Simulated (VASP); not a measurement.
# Ti3Sn (P6_3/mmc) in VASP: single point with r2SCAN

Aim: the single point of Ti3Sn with r2SCAN.

All numbers are computed with VASP 6.6.1; they aren't measurements. Logs are shortened: lines on timing, memory, paths and dates and some standing lists are left out, and cuts for length are marked.

**1. The cell of the first run**

It takes space group P6_3/mmc (No. 194, hexagonal). The conventional cell has a = 5.949 Å, b = 5.949 Å, c = 4.795 Å, α = 90.00°, β = 90.00°, γ = 120.00°. Within 3.9 Å of Ti (site symmetry mm2) lie 8 Ti at 2.94 to 3.01 Å and 4 Sn at 2.96 to 2.97 Å. Sn (site symmetry -6m2) has 12 Ti at 2.96 to 2.97 Å within 3.9 Å.

**2. Single point, r2SCAN (18.37 Å³/atom)**

POSCAR

```
Ti3Sn
1.0
    5.9487475932      0.0000000000      0.0000000000
   -2.9743737966      5.1517665364      0.0000000000
    0.0000000000      0.0000000000      4.7949216026
Ti Sn
6 2
Direct
    0.1646115582      0.3292231164      0.7500000000
    0.6707768836      0.8353884418      0.7500000000
    0.1646115582      0.8353884418      0.7500000000
    0.8353884418      0.6707768836      0.2500000000
    0.3292231164      0.1646115582      0.2500000000
    0.8353884418      0.1646115582      0.2500000000
    0.6666666667      0.3333333333      0.7500000000
    0.3333333333      0.6666666667      0.2500000000
```

INCAR.step1

```
SYSTEM = Ti3Sn
  PREC = Accurate
  ENCUT = 520
  ISMEAR = 0
  SIGMA = 0.1
  LREAL = .False.
  LASPH = .True.
  NELM = 100
  NBANDS = 60
  GGA = PE
  ALGO = Normal
  EDIFF = 1E-4
  LWAVE = .True.
  LCHARG = .False.
```

INCAR.step2

```
SYSTEM = Ti3Sn
  PREC = Accurate
  ENCUT = 520
  EDIFF = 1E-6
  ISMEAR = 0
  SIGMA = 0.1
  LREAL = .False.
  LASPH = .True.
  NELM = 100
  ALGO = Normal
  ISIF = 2
  LWAVE = .False.
  LCHARG = .False.
  METAGGA = R2SCAN
  LMIXTAU = .True.
  NBANDS = 60
  ISTART = 1
```

KPOINTS

```
Automatic mesh
0
Gamma
  6 6 8
  0 0 0
```

Potentials or basis: VASP PAW PBE potentials, release 64 (Ti_sv, Sn_d).

Started as:

```
> cat potpaw_PBE.64/Ti_sv/POTCAR potpaw_PBE.64/Sn_d/POTCAR > POTCAR
> cp INCAR.step1 INCAR
> mpirun -np 1 vasp_std > vasp.out
> cp INCAR.step2 INCAR
> mpirun -np 1 vasp_std > vasp.out
```

OUTCAR:

```text
SYSTEM = Ti3Sn
   PREC = Accurate
   ENCUT = 520
   EDIFF = 1E-6
   ISMEAR = 0
   LREAL = .False.
   LASPH = .True.
   NELM = 100
   ISIF = 2
   METAGGA = R2SCAN
   ISTART = 1

 ion  position               nearest neighbor table
   1  0.165  0.329  0.750-   8 2.96   8 2.96   7 2.97   7 2.97
   2  0.671  0.835  0.750-   8 2.96   8 2.96   7 2.97   7 2.97
   3  0.165  0.835  0.750-   8 2.96   8 2.96   7 2.97   7 2.97
   4  0.835  0.671  0.250-   7 2.96   7 2.96   8 2.97   8 2.97
   5  0.329  0.165  0.250-   7 2.96   7 2.96   8 2.97   8 2.97
   6  0.835  0.165  0.250-   7 2.96   7 2.96   8 2.97   8 2.97
   7  0.667  0.333  0.750-   6 2.96   6 2.96   4 2.96   4 2.96   5 2.96   5 2.96   2 2.97   1 2.97
                             3 2.97   3 2.97   2 2.97   1 2.97
   8  0.333  0.667  0.250-   3 2.96   3 2.96   1 2.96   1 2.96   2 2.96   2 2.96   5 2.97   4 2.97
                             6 2.97   6 2.97   5 2.97   4 2.97

  LATTYP: Found a hexagonal cell.
 ALAT       =     5.9487475932
 C/A-ratio  =     0.8060388388

  Lattice vectors:

 A1 = (   5.9487475932,   0.0000000000,   0.0000000000)
 A2 = (  -2.9743737966,   5.1517665364,   0.0000000000)
 A3 = (   0.0000000000,   0.0000000000,   4.7949216026)

Analysis of symmetry for initial positions (statically):
=====================================================================
 Subroutine PRICEL returns:
 Original cell was already a primitive cell.

 Routine SETGRP: Setting up the symmetry group for a
 hexagonal supercell.

 Subroutine GETGRP returns: Found 24 space group operations
 (whereof 12 operations were pure point group operations)
 out of a pool of 24 trial point group operations.

The static configuration has the point symmetry D_3d.
 The point group associated with its full space group is D_6h.

Analysis of symmetry for dynamics (positions and initial velocities):
=====================================================================
 Subroutine PRICEL returns:
 Original cell was already a primitive cell.

 Routine SETGRP: Setting up the symmetry group for a
 hexagonal supercell.

 Subroutine GETGRP returns: Found 24 space group operations
 (whereof 12 operations were pure point group operations)
 out of a pool of 24 trial point group operations.

The dynamic configuration has the point symmetry D_3d.
 The point group associated with its full space group is D_6h.

 Subroutine INISYM returns: Found 24 space group operations
 (whereof 12 operations are pure point group operations),
 and found     1 'primitive' translations

----------------------------------------------------------------------------------------

                                     Primitive cell

  volume of cell :     146.9478

  direct lattice vectors                    reciprocal lattice vectors
     5.948747593  0.000000000  0.000000000     0.168102611  0.097054087  0.000000000
    -2.974373797  5.151766536  0.000000000     0.000000000  0.194108175  0.000000000
     0.000000000  0.000000000  4.794921603     0.000000000  0.000000000  0.208553983

  length of vectors
     5.948747593  5.948747593  4.794921603     0.194108175  0.194108175  0.208553983

  position of ions in fractional coordinates (direct lattice)
     0.164611558  0.329223116  0.750000000
     0.670776884  0.835388442  0.750000000
     0.164611558  0.835388442  0.750000000
     0.835388442  0.670776884  0.250000000
     0.329223116  0.164611558  0.250000000
     0.835388442  0.164611558  0.250000000
     0.666666667  0.333333333  0.750000000
     0.333333333  0.666666667  0.250000000

  ion indices of the primitive-cell ions
   primitive index   ion index
                 1           1
                 2           2
                 3           3
                 4           4
                 5           5
                 6           6
                 7           7
                 8           8

----------------------------------------------------------------------------------------

 KPOINTS: Automatic mesh

Automatic generation of k-mesh.
 Grid dimensions read from file:
 generate k-points for:    6    6    8

 Generating k-lattice:

  Cartesian coordinates                     Fractional coordinates (reciprocal lattice)
     0.028017102  0.016175681  0.000000000     0.166666667  0.000000000  0.000000000
     0.000000000  0.032351362  0.000000000     0.000000000  0.166666667  0.000000000
     0.000000000  0.000000000  0.026069248     0.000000000  0.000000000  0.125000000

  Length of vectors
     0.032351362  0.032351362  0.026069248

  Shift w.r.t. Gamma in fractional coordinates (k-lattice)
     0.000000000  0.000000000  0.000000000

 Subroutine IBZKPT returns following result:
 ===========================================

 Found     35 irreducible k-points:

 Following reciprocal coordinates:
            Coordinates               Weight
  0.000000  0.000000  0.000000      1.000000
  0.166667  0.000000  0.000000      6.000000
  0.333333  0.000000  0.000000      6.000000
  0.500000  0.000000  0.000000      3.000000
  0.166667  0.166667  0.000000      6.000000
  0.333333  0.166667  0.000000     12.000000
[... 16 lines left out ...]
  0.166667  0.000000  0.375000     12.000000
  0.333333  0.000000  0.375000     12.000000
 [... further k-points ...]
   k-points           NKPTS =     35   k-points in BZ     NKDIM =     35   number of bands    NBANDS=     60
   number of dos      NEDOS =    301   number of ions     NIONS =      8
   total plane-waves  NPLWV =  82944
   dimension x,y,z NGX =    48 NGY =   48 NGZ =   36
   dimension x,y,z NGXF=    96 NGYF=   96 NGZF=   72
   ions per type =               6   2
   NGX,Y,Z   is equivalent  to a cutoff of  13.41, 13.41, 12.48 a.u.
   NGXF,Y,Z  is equivalent  to a cutoff of  26.83, 26.83, 24.96 a.u.
 SYSTEM =  Ti3Sn
   PREC   = accura    normal or accurate (medium, high low for compatibility)
   ISTART =      1    job   : 0-new  1-cont  2-samecut
   ICHARG =      0    charge: 1-file 2-atom 10-const
   ISPIN  =      1    spin polarized calculation?
   LNONCOLLINEAR =      F non collinear calculations
   LSORBIT =      F    spin-orbit coupling
   LASPH  =      T    aspherical Exc in radial PAW
   ENCUT  =  520.0 eV  38.22 Ry    6.18 a.u.  11.06 11.06  8.92*2*pi/ulx,y,z
   NELM   =    100;   NELMIN=  2; NELMDL=  0     # of ELM steps
   EDIFF  = 0.1E-05   stopping-criterion for ELM
   LREAL  =      F    real-space projection
   EDIFFG = 0.1E-04   stopping-criterion for IOM
   NSW    =      0    number of steps for IOM
   IBRION =     -1    ionic relax: 0-MD 1-quasi-New 2-CG
   NFREE  =      0    steps in history (QN), initial steepest desc. (CG)
   ISIF   =      2    stress and relaxation
   ISYM   =      2    0-nonsym 1-usesym 2-fastsym
   POTIM  = 0.5000    time-step for ionic-motion
   TEBEG  =    0.0;   TEEND  =   0.0 temperature during run
   PSTRESS=    0.0 pullay stress
   NELECT =     100.0000    total number of electrons
   NUPDOWN=      -1.0000    fix difference up-down
   EMIN   =  10.00;   EMAX   =-10.00  energy-range for DOS
   EFERMI =   0.00;   METHOD = LEGACY
   ISMEAR =     0;   SIGMA  =   0.10  broadening in eV -4-tet -1-fermi 0-gaus
   EFERMI_NEDOS =   21; number of points for ismear=-14 and -15
   IALGO  =     38    algorithm
   IMIX   =      4    mixing-type and parameters
     AMIX     =   0.40;   BMIX     =  1.00
     AMIX_MAG =   1.60;   BMIX_MAG =  1.00
  volume/ion in A,a.u.               =      18.37       123.96
  Fermi-wavevector in a.u.,A,eV,Ry     =   1.439971  2.721151 28.211906  2.073517
  Thomas-Fermi vector in A             =   2.558767
   LORBIT       =      0    0 simple, 1 ext, 2 COOP (PROOUT), +10 PAW based schemes
   METAGGA = R2SCAN    functional components
   LHFCALC =     F    Hartree Fock is set to
   AEXX    =    0.0000 exact exchange contribution
   IVDW    =     0    specifies the selected vdW correction
   LEPSILON=     F    determine dielectric tensor
   LRPA    =     F    only Hartree local field effects (RPA)
 non-spin polarized calculation
 Gauss-broadening in eV      SIGMA  =   0.10
  energy-cutoff  :      520.00
  volume of cell :      146.95
 maximum number of plane-waves:      3980
 NGX is ok and might be reduce to    48
   NGX = 23   NGY = 23   NGZ = 17

 number of electron     100.0000008 magnetization

 Free energy of the ion-electron system (eV)
  ---------------------------------------------------
  ext. energy  EPLUGINS =         0.00000000
  ---------------------------------------------------
  free energy    TOTEN  =      -129.79569830 eV

  energy without entropy =     -129.75092740  energy(sigma->0) =     -129.77331285

 E-fermi :   9.2211     XC(G=0): -12.4755

 val. band max:        9.2197656427   @ k =   0.1667   0.1667   0.2500
 cond. band min:       9.2396845729   @ k =   0.0000   0.0000   0.3750
 fundamental gap:      0.0199189303
 Fermi energy:         9.2211230178

 k-point     1 :       0.0000    0.0000    0.0000
  band No.  band energies     occupation
      1     -50.0803      2.00000
      2     -50.0110      2.00000
      3     -50.0110      2.00000
      4     -50.0035      2.00000
      5     -49.9739      2.00000
      6     -49.9739      2.00000
[... 52 lines left out ...]
     59      11.2377      0.00000
     60      11.2382      0.00000

 k-point     2 :       0.1667    0.0000    0.0000
  band No.  band energies     occupation
      1     -50.0768      2.00000
      2     -50.0149      2.00000
      3     -50.0111      2.00000
      4     -50.0018      2.00000
      5     -49.9754      2.00000
      6     -49.9738      2.00000
[... 52 lines left out ...]
     59      11.2425      0.00000
     60      11.3288      0.00000

 k-point     3 :       0.3333    0.0000    0.0000
  band No.  band energies     occupation
      1     -50.0679      2.00000
      2     -50.0248      2.00000
      3     -50.0113      2.00000
      4     -49.9966      2.00000
      5     -49.9797      2.00000
      6     -49.9737      2.00000
[... 1312 lines left out ...]
     59      10.9898      0.00000
     60      11.0211      0.00000

 k-point    24 :       0.3333    0.0000    0.3750
  band No.  band energies     occupation
      1     -50.0453      2.00000
      2     -50.0202      2.00000
      3     -50.0087      2.00000
      4     -49.9997      2.00000
      5     -49.9948      2.00000
      6     -49.9853      2.00000
[... 52 lines left out ...]
     59      10.9689      0.00000
     60      10.9921      0.00000

 [... further k-points ...]

------------------------ aborting loop because EDIFF is reached ----------------------------------------

  FORCE on cell =-STRESS in cart. coord.  units (eV):
  Direction    XX          YY          ZZ          XY          YZ          ZX
  --------------------------------------------------------------------------------------
  -------------------------------------------------------------------------------------
  Total       -2.9123550     -2.9123550     -2.8731534      0.0000000      0.0000000      0.0000000
  in kB      -31.7535045    -31.7535045    -31.3260880      0.0000000      0.0000000      0.0000000
  external PRESSURE =     -31.6110323 kB  Pullay stress =       0.0000000 kB

 VOLUME and BASIS-vectors are now :
 -----------------------------------------------------------------------------
  energy-cutoff  :      520.00
  volume of cell :      146.95
      direct lattice vectors                 reciprocal lattice vectors
     5.948747593  0.000000000  0.000000000     0.168102611  0.097054087  0.000000000
    -2.974373797  5.151766536  0.000000000     0.000000000  0.194108175  0.000000000
     0.000000000  0.000000000  4.794921603     0.000000000  0.000000000  0.208553983

 POSITION                                       TOTAL-FORCE (eV/Angst)
 -----------------------------------------------------------------------------------
      0.00000      1.69608      3.59619        -0.000000     -0.004454      0.000000
      1.50552      4.30373      3.59619         0.003857      0.002227     -0.000000
     -1.50552      4.30373      3.59619        -0.003857      0.002227      0.000000
      2.97437      3.45569      1.19873        -0.000000      0.004454     -0.000000
      1.46885      0.84804      1.19873        -0.003857     -0.002227      0.000000
      4.47990      0.84804      1.19873         0.003857     -0.002227      0.000000
      2.97437      1.71726      3.59619        -0.000000      0.000000     -0.000000
     -0.00000      3.43451      1.19873        -0.000000     -0.000000     -0.000000
 -----------------------------------------------------------------------------------
    total drift:                               -0.000001      0.000000     -0.000000

  FREE ENERGIE OF THE ION-ELECTRON SYSTEM (eV)
  ---------------------------------------------------
  free  energy   TOTEN  =      -129.7956982969 eV

  energy  without entropy=     -129.7509274016  energy(sigma->0) =     -129.77331285
```

It took 12 min on 1 thread of Intel Xeon 6975P-C (Granite Rapids), shared host; peak memory 0.44 GiB.

Results:

- Free energy: -129.7957 eV
- Pressure: -3.2 GPa
- Largest force: 0.004 eV/Å
- Band gap on the k mesh: zero (bands 50 and 51 overlap by 0.51 eV)

Forces in eV/Å, atoms in the order of the input:
```
Ti   0.000 -0.004  0.000
Ti   0.004  0.002  0.000
Ti  -0.004  0.002  0.000
Ti   0.000  0.004  0.000
Ti  -0.004 -0.002  0.000
Ti   0.004 -0.002  0.000
Sn   0.000  0.000  0.000
Sn   0.000  0.000  0.000
```

Caveat: the cell stands under tension; the PAW data sets were made with another functional, which shifts forces and pressure a little; spin-orbit coupling is left out, which moves the levels of the heavy elements.
